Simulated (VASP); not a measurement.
# LiFeN (P-6m2) in VASP: reference runs, part 2 of 2

VASP 6.6.1. The steps go on from the part before.

## 3. Single point, PBE, collinear spin, ferromagnetic start (atoms moved at random, drawn with an rms of 0.05 Å)

Input file INCAR:

```
PREC = Accurate
ENCUT = 520
EDIFF = 1E-7
ISMEAR = -1
SIGMA = 0.05
LREAL = F
LASPH = T
NELM = 150
ALGO = Normal
ISIF = 2
LWAVE = F
LCHARG = F
ISPIN = 2
MAGMOM = 3 0 0
LORBIT = 11
LMAXMIX = 4
GGA = PE
NBANDS = 19
```

Input file KPOINTS:

```
Automatic mesh
0
Gamma
  10 10 7
```

Input file POSCAR:

```
LiFeN
1.0
    3.1006003459      0.0000000000      0.0000000000
   -1.5503001729      2.6851986665      0.0000000000
    0.0000000000      0.0000000000      4.1453390000
Fe N Li
1 1 1
Direct
    0.3314940000      0.6539790000      0.5026720000
   -0.0071940000      0.0069580000      0.4952580000
    0.0100980000      0.0123740000     -0.0023880000
```

Potentials or basis: VASP PAW PBE potentials, release 64 (Fe, N, Li_sv).

Run with:

```
$ cat potpaw_PBE.64/Fe/POTCAR potpaw_PBE.64/N/POTCAR potpaw_PBE.64/Li_sv/POTCAR > POTCAR
$ mpirun -np 1 vasp_std > vasp.out
```

OUTCAR:

```text
PREC = Accurate
   ENCUT = 520
   EDIFF = 1E-7
   ISMEAR = -1
   LREAL = F
   LASPH = T
   NELM = 150
   ISIF = 2
   ISPIN = 2
   LORBIT = 11
   GGA = PE

 ion  position               nearest neighbor table
   1  0.331  0.654  0.503-   2 1.74   2 1.78   2 1.86   3 2.68   3 2.71   3 2.74   3 2.75   3 2.78
                             3 2.78
   2  0.993  0.007  0.495-   1 1.74   1 1.78   1 1.86   3 2.06   3 2.08
   3  0.010  0.012  0.998-   2 2.06   2 2.08   1 2.68   1 2.71   1 2.74   1 2.75   1 2.78   1 2.78

  LATTYP: Found a hexagonal cell.
 ALAT       =     3.1006003459
 C/A-ratio  =     1.3369472159

  Lattice vectors:

 A1 = (   3.1006003459,   0.0000000000,   0.0000000000)
 A2 = (  -1.5503001729,   2.6851986665,   0.0000000000)
 A3 = (   0.0000000000,   0.0000000000,   4.1453390000)

Analysis of symmetry for initial positions (statically):
=====================================================================
 Subroutine PRICEL returns:
 Original cell was already a primitive cell.

 Routine SETGRP: Setting up the symmetry group for a
 hexagonal supercell.

 Subroutine GETGRP returns: Found  1 space group operations
 (whereof  1 operations were pure point group operations)
 out of a pool of 24 trial point group operations.

The static configuration has the point symmetry C_1 .

Analysis of symmetry for dynamics (positions and initial velocities):
=====================================================================
 Subroutine PRICEL returns:
 Original cell was already a primitive cell.

 Routine SETGRP: Setting up the symmetry group for a
 hexagonal supercell.

 Subroutine GETGRP returns: Found  1 space group operations
 (whereof  1 operations were pure point group operations)
 out of a pool of 24 trial point group operations.

The dynamic configuration has the point symmetry C_1 .

Analysis of structural, dynamic, and magnetic symmetry:
=====================================================================
 Subroutine PRICEL returns:
 Original cell was already a primitive cell.

 Routine SETGRP: Setting up the symmetry group for a
 hexagonal supercell.

 Subroutine GETGRP returns: Found  1 space group operations
 (whereof  1 operations were pure point group operations)
 out of a pool of 24 trial point group operations.

The overall configuration has the point symmetry C_1 .

 Subroutine INISYM returns: Found  1 space group operations
 (whereof  1 operations are pure point group operations),
 and found     1 'primitive' translations

----------------------------------------------------------------------------------------

                                     Primitive cell

  volume of cell :      34.5130

  direct lattice vectors                    reciprocal lattice vectors
     3.100600346  0.000000000  0.000000000     0.322518186  0.186205962  0.000000000
    -1.550300173  2.685198666  0.000000000     0.000000000  0.372411923  0.000000000
     0.000000000  0.000000000  4.145339000     0.000000000  0.000000000  0.241234794

  length of vectors
     3.100600346  3.100600346  4.145339000     0.372411923  0.372411923  0.241234794

  position of ions in fractional coordinates (direct lattice)
[... 75 lines left out ...]
   ISPIN  =      2    spin polarized calculation?
   LNONCOLLINEAR =      F non collinear calculations
   LSORBIT =      F    spin-orbit coupling
   LASPH  =      T    aspherical Exc in radial PAW
   ENCUT  =  520.0 eV  38.22 Ry    6.18 a.u.   5.77  5.77  7.71*2*pi/ulx,y,z
   NELM   =    150;   NELMIN=  2; NELMDL= -5     # of ELM steps
   EDIFF  = 0.1E-06   stopping-criterion for ELM
   LREAL  =      F    real-space projection
   EDIFFG = 0.1E-05   stopping-criterion for IOM
   NSW    =      0    number of steps for IOM
   IBRION =     -1    ionic relax: 0-MD 1-quasi-New 2-CG
   NFREE  =      0    steps in history (QN), initial steepest desc. (CG)
   ISIF   =      2    stress and relaxation
   ISYM   =      2    0-nonsym 1-usesym 2-fastsym
   POTIM  = 0.5000    time-step for ionic-motion
   TEBEG  =    0.0;   TEEND  =   0.0 temperature during run
   PSTRESS=    0.0 pullay stress
   NELECT =      16.0000    total number of electrons
   NUPDOWN=      -1.0000    fix difference up-down
   EMIN   =  10.00;   EMAX   =-10.00  energy-range for DOS
   EFERMI =   0.00;   METHOD = LEGACY
   ISMEAR =    -1;   SIGMA  =   0.05  broadening in eV -4-tet -1-fermi 0-gaus
   EFERMI_NEDOS =   21; number of points for ismear=-14 and -15
   IALGO  =     38    algorithm
   IMIX   =      4    mixing-type and parameters
     AMIX     =   0.40;   BMIX     =  1.00
     AMIX_MAG =   1.60;   BMIX_MAG =  1.00
  volume/ion in A,a.u.               =      11.50        77.63
  Fermi-wavevector in a.u.,A,eV,Ry     =   1.267031  2.394342 21.842368  1.605369
  Thomas-Fermi vector in A             =   2.400201
   LORBIT       =     11    0 simple, 1 ext, 2 COOP (PROOUT), +10 PAW based schemes
   GGA     = PE    functional components
   LHFCALC =     F    Hartree Fock is set to
   AEXX    =    0.0000 exact exchange contribution
   IVDW    =     0    specifies the selected vdW correction
   LEPSILON=     F    determine dielectric tensor
   LRPA    =     F    only Hartree local field effects (RPA)
 spin polarized calculation
  energy-cutoff  :      520.00
  volume of cell :       34.51
 maximum number of plane-waves:       944
   NGX = 11   NGY = 11   NGZ = 15

 number of electron      16.0000001 magnetization       0.4088583

 Free energy of the ion-electron system (eV)
  ---------------------------------------------------
  ext. energy  EPLUGINS =         0.00000000
  ---------------------------------------------------
  free energy    TOTEN  =       -18.89441353 eV

  energy without entropy =      -18.87804040  energy(sigma->0) =      -18.88622697

 E-fermi :   3.8075     XC(G=0): -10.2431

 val. band max:        3.8069766919   @ k =  -0.4000   0.3000   0.4286
 cond. band min:       3.8079871207   @ k =   0.5000   0.0000   0.4286
 fundamental gap:      0.0010104288
 Fermi energy:         3.8074821403

 spin component 1

 k-point     1 :       0.0000    0.0000    0.0000
  band No.  band energies     occupation
      1     -41.9784      1.00000
      2     -12.4836      1.00000
      3      -2.5506      1.00000
      4      -2.5319      1.00000
      5      -1.0947      1.00000
      6       1.0809      1.00000
[... 517 lines left out ...]
     18      20.6094      0.00000
     19      21.6811      0.00000

 [... further k-points ...]

 spin component 2

 k-point     1 :       0.0000    0.0000    0.0000
  band No.  band energies     occupation
      1     -41.9825      1.00000
      2     -12.4640      1.00000
      3      -2.3728      1.00000
      4      -2.3205      1.00000
      5      -1.0758      1.00000
      6       1.1979      1.00000
[... 517 lines left out ...]
     18      20.6429      0.00000
     19      21.7723      0.00000

 [... further k-points ...]

------------------------ aborting loop because EDIFF is reached ----------------------------------------

  FORCE on cell =-STRESS in cart. coord.  units (eV):
  Direction    XX          YY          ZZ          XY          YZ          ZX
  --------------------------------------------------------------------------------------
  -------------------------------------------------------------------------------------
  Total       -0.2422789      0.9840249     -0.1138115      0.5743721      0.0250875     -0.0260572
  in kB      -11.2471848     45.6808762     -5.2834133     26.6637747      1.1646256     -1.2096385
  external PRESSURE =       9.7167594 kB  Pullay stress =       0.0000000 kB

 VOLUME and BASIS-vectors are now :
 -----------------------------------------------------------------------------
  energy-cutoff  :      520.00
  volume of cell :       34.51
      direct lattice vectors                 reciprocal lattice vectors
     3.100600346  0.000000000  0.000000000     0.322518186  0.186205962  0.000000000
    -1.550300173  2.685198666  0.000000000     0.000000000  0.372411923  0.000000000
     0.000000000  0.000000000  4.145339000     0.000000000  0.000000000  0.241234794

 POSITION                                       TOTAL-FORCE (eV/Angst)
 -----------------------------------------------------------------------------------
      0.01397      1.75606      2.08375        -0.818557      1.052817      0.057642
      3.06751      0.01868      2.05301         0.814557     -0.980689     -0.114198
      0.01213      0.03323      4.13544         0.004000     -0.072128      0.056557
 -----------------------------------------------------------------------------------
    total drift:                               -0.000064      0.000085      0.000144

  FREE ENERGIE OF THE ION-ELECTRON SYSTEM (eV)
  ---------------------------------------------------
  free  energy   TOTEN  =       -18.8944135294 eV

  energy  without entropy=      -18.8780404035  energy(sigma->0) =      -18.88622697

 total charge

# of ion       s       p       d       tot
------------------------------------------
    1        0.536   0.633   6.519   7.688
    2        1.271   2.451   0.000   3.722
    3        2.027   0.066   0.000   2.093
--------------------------------------------------
tot          3.835   3.149   6.519  13.503

 magnetization (x)

# of ion       s       p       d       tot
------------------------------------------
    1        0.007   0.012   0.394   0.414
    2        0.002  -0.006   0.000  -0.004
    3       -0.001  -0.001   0.000  -0.002
--------------------------------------------------
tot          0.009   0.005   0.394   0.408
```

stdout:

```text
POSCAR found type information on POSCAR FeN Li
 POSCAR found :  3 types and       3 ions
 scaLAPACK will be used
 LDA part: xc-table for (Slater+PW92), standard interpolation
 POSCAR, INCAR and KPOINTS ok, starting setup
 FFT: planning ... GRIDC
 FFT: planning ... GRID_SOFT
 FFT: planning ... GRID
 WAVECAR not read
 entering main loop
```

Run time: 11 min. Hardware: 1 thread of Intel Xeon Platinum 8375C at 2.90GHz (Ice Lake), shared host; peak memory 0.45 GiB.

Results:

```
Free energy                                           : -18.8944 eV
Largest force                                         : 1.335 eV/Å
Band gap on the k mesh                                : none (metal or under the smearing width)
Net moment                                            : 0.41 μB per cell
Site moments                                          : Fe +0.41; N -0.00; Li -0.00 μB
Valence electrons inside the program's atomic spheres : Fe 7.69; N 3.72; Li 2.09
```

Forces on the atoms (eV/Å):
```
Fe  -0.819  1.053  0.058
N    0.815 -0.981 -0.114
Li   0.004 -0.072  0.057
```

Caveat: the cutoff is under 1.25 times the usual one of these potentials, so pressure, stress and relaxed cells hold a basis-set (Pulay) error; a cell with one magnetic atom can't hold antiferromagnetic order, which such compounds often take.
